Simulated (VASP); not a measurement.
# Zn3Sb (I4/mmm) in VASP: reference runs

Aim: a first look at Zn3Sb with PBE, on the cell as given and on a disturbed one.

Everything below comes from runs of VASP 6.6.1. Logs are shortened: lines on timing, memory, paths and dates and some standing lists are left out, and cuts for length are marked.

## (1) The structure

Symmetry: I4/mmm, No. 139, tetragonal system. The conventional cell has a = 4.145 Å, b = 4.145 Å, c = 8.541 Å, α = 90.00°, β = 90.00°, γ = 90.00°. Around Sb (site symmetry 4/mmm) lie 12 Zn at 2.93 to 2.98 Å. Zn (site symmetry 4/mmm) is surrounded by 4 Sb at 2.93 Å and 8 Zn at 2.98 Å. Zn (site symmetry -4m2) is surrounded by 8 Zn at 2.93 to 2.98 Å and 4 Sb at 2.98 Å.

The cell comes from a database or a generator and needn't be the stable form of this composition.

## (2) Single point, PBE

INCAR reads:

```
PREC     = Accurate       # precision mode
ENCUT    = 520            # plane-wave cutoff, eV
EDIFF    = 1E-7           # SCF threshold, eV
ISMEAR   = -1             # smearing method
SIGMA    = 0.05           # smearing width, eV
LREAL    = F              # projectors in reciprocal space
LASPH    = T              # aspherical terms in the spheres
NELM     = 80             # most SCF steps
ALGO     = Normal         # electronic algorithm
ISIF     = 2              # what is computed and relaxed
LWAVE    = F              # write WAVECAR
LCHARG   = T              # write CHGCAR
GGA      = PE             # functional
LELF     = T              # ELF
LVHAR    = T            
NBANDS   = 28             # bands
```

KPOINTS reads:

```
Automatic mesh
0
Gamma
  9 9 9
```

POSCAR reads:

```
Zn3Sb
1.0
   -2.0724912000      2.0724912000      4.2706059700
    2.0724912000     -2.0724912000      4.2706059700
    2.0724912000      2.0724912000     -4.2706059700
Sb Zn
1 3
Direct
    0.0000000000      0.0000000000      0.0000000000
    0.5000000000      0.5000000000      0.0000000000
    0.2500000000      0.7500000000      0.5000000000
    0.7500000000      0.2500000000      0.5000000000
```

Potentials or basis: VASP PAW PBE potentials, release 64 (Sb, Zn).

Launch:

```bash
$ cat potpaw_PBE.64/Sb/POTCAR potpaw_PBE.64/Zn/POTCAR > POTCAR
$ mpirun -np 1 vasp_std > vasp.out
```

OUTCAR:

```text
PREC = Accurate
   ENCUT = 520
   EDIFF = 1E-7
   ISMEAR = -1
   LREAL = F
   LASPH = T
   NELM = 80
   ISIF = 2
   GGA = PE

 ion  position               nearest neighbor table
   1  0.000  0.000  0.000-   2 2.93   2 2.93   2 2.93   2 2.93   4 2.98   3 2.98   4 2.98   3 2.98
                             4 2.98   4 2.98   3 2.98   3 2.98
   2  0.500  0.500  0.000-   1 2.93   1 2.93   1 2.93   1 2.93   4 2.98   3 2.98   4 2.98   4 2.98
                             3 2.98   3 2.98   4 2.98   3 2.98
   3  0.250  0.750  0.500-   4 2.93   4 2.93   4 2.93   4 2.93   2 2.98   1 2.98   2 2.98   2 2.98
                             1 2.98   1 2.98   2 2.98   1 2.98
   4  0.750  0.250  0.500-   3 2.93   3 2.93   3 2.93   3 2.93   2 2.98   1 2.98   2 2.98   1 2.98
                             2 2.98   2 2.98   1 2.98   1 2.98

  LATTYP: Found a body centered tetragonal cell.
 ALAT       =     4.1449824000
 C/A-ratio  =     2.0606147664

  Lattice vectors:

 A1 = (  -2.0724912000,   2.0724912000,   4.2706059700)
 A2 = (   2.0724912000,  -2.0724912000,   4.2706059700)
 A3 = (   2.0724912000,   2.0724912000,  -4.2706059700)

Analysis of symmetry for initial positions (statically):
=====================================================================
 Subroutine PRICEL returns:
 Original cell was already a primitive cell.

 Routine SETGRP: Setting up the symmetry group for a
 body centered tetragonal supercell.

 Subroutine GETGRP returns: Found 16 space group operations
 (whereof 16 operations were pure point group operations)
 out of a pool of 16 trial point group operations.

The static configuration has the point symmetry D_4h.

Analysis of symmetry for dynamics (positions and initial velocities):
=====================================================================
 Subroutine PRICEL returns:
 Original cell was already a primitive cell.

 Routine SETGRP: Setting up the symmetry group for a
 body centered tetragonal supercell.

 Subroutine GETGRP returns: Found 16 space group operations
 (whereof 16 operations were pure point group operations)
 out of a pool of 16 trial point group operations.

The dynamic configuration has the point symmetry D_4h.

 Subroutine INISYM returns: Found 16 space group operations
 (whereof 16 operations are pure point group operations),
 and found     1 'primitive' translations

----------------------------------------------------------------------------------------

                                     Primitive cell

  volume of cell :      73.3728

  direct lattice vectors                    reciprocal lattice vectors
    -2.072491200  2.072491200  4.270605970     0.000000000  0.241255548  0.117079404
     2.072491200 -2.072491200  4.270605970     0.241255548  0.000000000  0.117079404
     2.072491200  2.072491200 -4.270605970     0.241255548  0.241255548  0.000000000

  length of vectors
     5.179624977  5.179624977  5.179624977     0.268163805  0.268163805  0.341186868

  position of ions in fractional coordinates (direct lattice)
     0.000000000  0.000000000  0.000000000
     0.500000000  0.500000000  0.000000000
     0.250000000  0.750000000  0.500000000
     0.750000000  0.250000000  0.500000000

  ion indices of the primitive-cell ions
   primitive index   ion index
                 1           1
                 2           2
                 3           3
                 4           4

----------------------------------------------------------------------------------------

 KPOINTS: Automatic mesh

Automatic generation of k-mesh.
 Grid dimensions read from file:
 generate k-points for:    9    9    9

 Generating k-lattice:

  Cartesian coordinates                     Fractional coordinates (reciprocal lattice)
     0.000000000  0.026806172  0.013008823     0.111111111  0.000000000 -0.000000000
     0.026806172  0.000000000  0.013008823     0.000000000  0.111111111 -0.000000000
     0.026806172  0.026806172  0.000000000     0.000000000  0.000000000  0.111111111

  Length of vectors
     0.029795978  0.029795978  0.037909652

  Shift w.r.t. Gamma in fractional coordinates (k-lattice)
     0.000000000  0.000000000  0.000000000

 Subroutine IBZKPT returns following result:
 ===========================================

 Found     75 irreducible k-points:

 Following reciprocal coordinates:
            Coordinates               Weight
  0.000000  0.000000  0.000000      1.000000
  0.111111 -0.000000  0.000000      8.000000
  0.222222  0.000000  0.000000      8.000000
  0.333333  0.000000  0.000000      8.000000
  0.444444  0.000000  0.000000      8.000000
  0.111111  0.111111  0.000000      8.000000
[... 16 lines left out ...]
 -0.333333  0.333333  0.000000      4.000000
  0.444444  0.444444  0.000000      8.000000
 [... further k-points ...]
   k-points           NKPTS =     75   k-points in BZ     NKDIM =     75   number of bands    NBANDS=     28
   number of dos      NEDOS =    301   number of ions     NIONS =      4
   total plane-waves  NPLWV =  64000
   dimension x,y,z NGX =    40 NGY =   40 NGZ =   40
   dimension x,y,z NGXF=    80 NGYF=   80 NGZF=   80
   ions per type =               1   3
   NGX,Y,Z   is equivalent  to a cutoff of  12.84, 12.84, 12.84 a.u.
   NGXF,Y,Z  is equivalent  to a cutoff of  25.68, 25.68, 25.68 a.u.
 SYSTEM =  unknown system
   PREC   = accura    normal or accurate (medium, high low for compatibility)
   ISTART =      0    job   : 0-new  1-cont  2-samecut
   ICHARG =      2    charge: 1-file 2-atom 10-const
   ISPIN  =      1    spin polarized calculation?
   LNONCOLLINEAR =      F non collinear calculations
   LSORBIT =      F    spin-orbit coupling
   LASPH  =      T    aspherical Exc in radial PAW
   ENCUT  =  520.0 eV  38.22 Ry    6.18 a.u.   9.63  9.63  9.63*2*pi/ulx,y,z
   NELM   =     80;   NELMIN=  2; NELMDL= -5     # of ELM steps
   EDIFF  = 0.1E-06   stopping-criterion for ELM
   LREAL  =      F    real-space projection
   EDIFFG = 0.1E-05   stopping-criterion for IOM
   NSW    =      0    number of steps for IOM
   IBRION =     -1    ionic relax: 0-MD 1-quasi-New 2-CG
   NFREE  =      0    steps in history (QN), initial steepest desc. (CG)
   ISIF   =      2    stress and relaxation
   ISYM   =      2    0-nonsym 1-usesym 2-fastsym
   POTIM  = 0.5000    time-step for ionic-motion
   TEBEG  =    0.0;   TEEND  =   0.0 temperature during run
   PSTRESS=    0.0 pullay stress
   NELECT =      41.0000    total number of electrons
   NUPDOWN=      -1.0000    fix difference up-down
   EMIN   =  10.00;   EMAX   =-10.00  energy-range for DOS
   EFERMI =   0.00;   METHOD = LEGACY
   ISMEAR =    -1;   SIGMA  =   0.05  broadening in eV -4-tet -1-fermi 0-gaus
   EFERMI_NEDOS =   21; number of points for ismear=-14 and -15
   IALGO  =     38    algorithm
   IMIX   =      4    mixing-type and parameters
     AMIX     =   0.40;   BMIX     =  1.00
     AMIX_MAG =   1.60;   BMIX_MAG =  1.00
  volume/ion in A,a.u.               =      18.34       123.79
  Fermi-wavevector in a.u.,A,eV,Ry     =   1.348418  2.548140 24.738530  1.818231
  Thomas-Fermi vector in A             =   2.476088
   LORBIT       =      0    0 simple, 1 ext, 2 COOP (PROOUT), +10 PAW based schemes
   GGA     = PE    functional components
   LHFCALC =     F    Hartree Fock is set to
   AEXX    =    0.0000 exact exchange contribution
   IVDW    =     0    specifies the selected vdW correction
   LEPSILON=     F    determine dielectric tensor
   LRPA    =     F    only Hartree local field effects (RPA)
 non-spin polarized calculation
  energy-cutoff  :      520.00
  volume of cell :       73.37
 maximum number of plane-waves:      1996
   NGX = 19   NGY = 19   NGZ = 19

 number of electron      41.0000001 magnetization

 Free energy of the ion-electron system (eV)
  ---------------------------------------------------
  ext. energy  EPLUGINS =         0.00000000
  ---------------------------------------------------
  free energy    TOTEN  =        -6.79160886 eV

  energy without entropy =       -6.77930315  energy(sigma->0) =       -6.78545601

 E-fermi :   5.2314     XC(G=0): -11.0056

 val. band max:        5.2104809362   @ k =  -0.3333   0.4444   0.1111
 cond. band min:       5.2478077793   @ k =  -0.4444   0.1111   0.0000
 fundamental gap:      0.0373268431
 Fermi energy:         5.2313529943

 k-point     1 :       0.0000    0.0000    0.0000
  band No.  band energies     occupation
      1      -6.8274      2.00000
      2      -2.7193      2.00000
      3      -2.6517      2.00000
      4      -2.6501      2.00000
      5      -2.5051      2.00000
      6      -2.5051      2.00000
[... 20 lines left out ...]
     27      11.1578      0.00000
     28      11.1578      0.00000

 k-point     2 :       0.1111   -0.0000    0.0000
  band No.  band energies     occupation
      1      -6.7122      2.00000
      2      -2.7169      2.00000
      3      -2.6442      2.00000
      4      -2.6155      2.00000
      5      -2.5323      2.00000
      6      -2.5122      2.00000
[... 20 lines left out ...]
     27      10.3955      0.00000
     28      10.6016      0.00000

 k-point     3 :       0.2222    0.0000    0.0000
  band No.  band energies     occupation
      1      -6.3806      2.00000
      2      -2.6889      2.00000
      3      -2.6290      2.00000
      4      -2.5869      2.00000
      5      -2.5314      2.00000
      6      -2.5188      2.00000
[... 20 lines left out ...]
     27       9.9349      0.00000
     28      11.3711      0.00000

 k-point     4 :       0.3333    0.0000    0.0000
  band No.  band energies     occupation
      1      -5.8932      2.00000
      2      -2.7087      2.00000
      3      -2.6128      2.00000
      4      -2.6053      2.00000
      5      -2.5251      2.00000
      6      -2.5088      2.00000
[... 578 lines left out ...]
     27      13.5389      0.00000
     28      14.5909      0.00000

 k-point    23 :      -0.3333    0.3333    0.0000
  band No.  band energies     occupation
      1      -5.4018      2.00000
      2      -2.9140      2.00000
      3      -2.5334      2.00000
      4      -2.5171      2.00000
      5      -2.4817      2.00000
      6      -2.4173      2.00000
[... 20 lines left out ...]
     27      12.3606      0.00000
     28      14.1599      0.00000

 k-point    24 :       0.4444    0.4444    0.0000
  band No.  band energies     occupation
      1      -4.8811      2.00000
      2      -2.6771      2.00000
      3      -2.5988      2.00000
      4      -2.5449      2.00000
      5      -2.4384      2.00000
      6      -2.4152      2.00000
[... 20 lines left out ...]
     27      14.8264      0.00000
     28      15.1402      0.00000

 [... further k-points ...]

------------------------ aborting loop because EDIFF is reached ----------------------------------------

  FORCE on cell =-STRESS in cart. coord.  units (eV):
  Direction    XX          YY          ZZ          XY          YZ          ZX
  --------------------------------------------------------------------------------------
  -------------------------------------------------------------------------------------
  Total        1.2501382      1.2501382      1.3914477      0.0000000     -0.0000000      0.0000000
  in kB       27.2981824     27.2981824     30.3838350      0.0000000     -0.0000000      0.0000000
  external PRESSURE =      28.3267333 kB  Pullay stress =       0.0000000 kB

 VOLUME and BASIS-vectors are now :
 -----------------------------------------------------------------------------
  energy-cutoff  :      520.00
  volume of cell :       73.37
      direct lattice vectors                 reciprocal lattice vectors
    -2.072491200  2.072491200  4.270605970     0.000000000  0.241255548  0.117079404
     2.072491200 -2.072491200  4.270605970     0.241255548  0.000000000  0.117079404
     2.072491200  2.072491200 -4.270605970     0.241255548  0.241255548  0.000000000

 POSITION                                       TOTAL-FORCE (eV/Angst)
 -----------------------------------------------------------------------------------
      0.00000      0.00000      0.00000         0.000000      0.000000     -0.000000
      0.00000      0.00000      4.27061         0.000000      0.000000     -0.000000
      2.07249      0.00000      2.13530        -0.000000      0.000000     -0.000000
      0.00000      2.07249      2.13530         0.000000     -0.000000      0.000000
 -----------------------------------------------------------------------------------
    total drift:                               -0.000000     -0.000000      0.000000

  FREE ENERGIE OF THE ION-ELECTRON SYSTEM (eV)
  ---------------------------------------------------
  free  energy   TOTEN  =        -6.7916088604 eV

  energy  without entropy=       -6.7793031530  energy(sigma->0) =       -6.78545601
```

It took 4.6 min on 1 thread of Intel Xeon Platinum 8375C at 2.90GHz (Ice Lake), shared host; peak memory 0.31 GiB.

What came out:

| Item | Value |
| --- | --- |
| Free energy | -6.7916 eV |
| Pressure | 2.8 GPa |
| Band gap on the k mesh | none (metal or under the smearing width) |

Stress tensor (GPa, compression positive):
```
2.73 0.00 0.00
0.00 2.73 0.00
0.00 0.00 3.04
```

Spin-orbit coupling is left out, which matters for the levels of Sb.

## (3) Single point, PBE (atoms moved at random, drawn with an rms of 0.05 Å)

INCAR reads:

```
SYSTEM = Zn3Sb
ALGO = Normal ; EDIFF = 1E-7
ENCUT = 520 ; GGA = PE
ISIF = 2 ; ISMEAR = -1
LASPH = .TRUE. ; LCHARG = .FALSE.
LREAL = .FALSE. ; LWAVE = .FALSE.
NBANDS = 28 ; NELM = 80
PREC = Accurate ; SIGMA = 0.05
```

KPOINTS reads:

```
k-points
0
G
  9 9 9
  0 0 0
```

POSCAR reads:

```
Zn3Sb
1.0
   -2.0724912000      2.0724912000      4.2706059700
    2.0724912000     -2.0724912000      4.2706059700
    2.0724912000      2.0724912000     -4.2706059700
Sb Zn
1 3
Direct
    0.0019050000      0.0049200000      0.0022850000
    0.4938690000      0.4979730000     -0.0070780000
    0.2522480000      0.7429160000      0.4942130000
    0.7509090000      0.2535380000      0.4978900000
```

Potentials or basis: VASP PAW PBE potentials, release 64 (Sb, Zn).

Launch:

```bash
$ cat potpaw_PBE.64/Sb/POTCAR potpaw_PBE.64/Zn/POTCAR > POTCAR
$ mpirun -np 1 vasp_std > vasp.out
```

OUTCAR:

```text
SYSTEM = Zn3Sb
   EDIFF = 1E-7
   ENCUT = 520
   GGA = PE
   ISIF = 2
   ISMEAR = -1
   LASPH = .TRUE.
   LREAL = .FALSE.
   NELM = 80
   PREC = Accurate

 ion  position               nearest neighbor table
   1  0.002  0.005  0.002-   2 2.90   2 2.93   2 2.93   3 2.94   2 2.96   4 2.96   4 2.98   4 2.98
                             3 2.98   4 2.99   3 2.99   3 2.99
   2  0.494  0.498  0.993-   1 2.90   1 2.93   1 2.93   4 2.94   3 2.95   1 2.96   3 2.96   4 2.96
                             3 2.99   4 2.99   3 3.00   4 3.00
[... 949 lines left out ...]
  Direction    XX          YY          ZZ          XY          YZ          ZX
  --------------------------------------------------------------------------------------
  -------------------------------------------------------------------------------------
  Total        1.2800360      1.2440509      1.4069538      0.0052485      0.0558165      0.1096359
  in kB       27.9510342     27.1652589     30.7224273      0.1146074      1.2188157      2.3940235
  external PRESSURE =      28.6129068 kB  Pullay stress =       0.0000000 kB

 VOLUME and BASIS-vectors are now :
 -----------------------------------------------------------------------------
  energy-cutoff  :      520.00
  volume of cell :       73.37
      direct lattice vectors                 reciprocal lattice vectors
    -2.072491200  2.072491200  4.270605970     0.000000000  0.241255548  0.117079404
     2.072491200 -2.072491200  4.270605970     0.241255548  0.000000000  0.117079404
     2.072491200  2.072491200 -4.270605970     0.241255548  0.241255548  0.000000000

 POSITION                                       TOTAL-FORCE (eV/Angst)
 -----------------------------------------------------------------------------------
      0.01098     -0.00151      0.01939        -0.060833     -0.049480      0.006929
      2.06633      2.04932     -0.00461         0.037736      0.051461      0.006893
      2.04116      0.00735      2.13936         0.049274     -0.019565      0.023661
      0.00108      2.06267      2.16331        -0.026176      0.017584     -0.037483
 -----------------------------------------------------------------------------------
    total drift:                               -0.000135     -0.000084     -0.000287

  FREE ENERGIE OF THE ION-ELECTRON SYSTEM (eV)
  ---------------------------------------------------
  free  energy   TOTEN  =        -6.7892546040 eV

  energy  without entropy=       -6.7769868245  energy(sigma->0) =       -6.78312071
```

OSZICAR:

```text
N       E                     dE             d eps       ncg     rms          rms(c)
DAV:   1     0.234235966999E+03    0.23424E+03   -0.18958E+04 20456   0.190E+03
DAV:   2     0.744493747839E+01   -0.22679E+03   -0.22170E+03 20492   0.367E+02
DAV:   3    -0.686522247241E+01   -0.14310E+02   -0.14173E+02 22744   0.990E+01
DAV:   4    -0.709380799464E+01   -0.22859E+00   -0.22835E+00 22572   0.122E+01
DAV:   5    -0.709647850934E+01   -0.26705E-02   -0.26704E-02 22208   0.122E+00    0.484E+00
DAV:   6    -0.680591412521E+01    0.29056E+00   -0.13985E+00 25356   0.210E+01    0.380E+00
DAV:   7    -0.679529758406E+01    0.10617E-01   -0.12694E-01 22224   0.391E+00    0.195E+00
DAV:   8    -0.678946396496E+01    0.58336E-02   -0.51730E-03 22332   0.856E-01    0.177E-01
DAV:   9    -0.678924841255E+01    0.21555E-03   -0.60755E-04 24628   0.630E-01    0.461E-02
DAV:  10    -0.678924852387E+01   -0.11132E-06   -0.24945E-04 24328   0.328E-01    0.205E-02
DAV:  11    -0.678925528413E+01   -0.67603E-05   -0.58041E-05 22224   0.121E-01    0.940E-03
DAV:  12    -0.678925529586E+01   -0.11726E-07   -0.11990E-05 23468   0.635E-02    0.439E-03
DAV:  13    -0.678925468064E+01    0.61522E-06   -0.28031E-06 25272   0.375E-02    0.125E-03
DAV:  14    -0.678925460404E+01    0.76590E-07   -0.31443E-07 17580   0.921E-03
   1 F= -.67892546E+01 E0= -.67831207E+01  d E =-.122678E-01
```

Run time: 14 min. Hardware: 1 thread of Intel Xeon Platinum 8375C at 2.90GHz (Ice Lake), shared host; peak memory 0.73 GiB.

Results:

```
Free energy            : -6.7893 eV
Pressure               : 2.9 GPa
Largest force          : 0.079 eV/Å
Band gap on the k mesh : none (metal or under the smearing width)
```

Forces on the atoms (eV/Å):
```
Sb  -0.061 -0.049  0.007
Zn   0.038  0.051  0.007
Zn   0.049 -0.020  0.024
Zn  -0.026  0.018 -0.037
```

Stress tensor (GPa, compression positive):
```
2.80 0.01 0.24
0.01 2.72 0.12
0.24 0.12 3.07
```

Levels at points of the mesh, in eV from the Fermi level:
```tsv
k point	band 17	band 18	band 19	band 20	band 21	band 22	band 23	band 24
(0.00, 0.00, 0.00)	-3.31	-3.03	-1.26	-1.25	0.07	1.08	1.08	1.37
```

The run has no spin-orbit coupling, so splittings on Sb are missing.
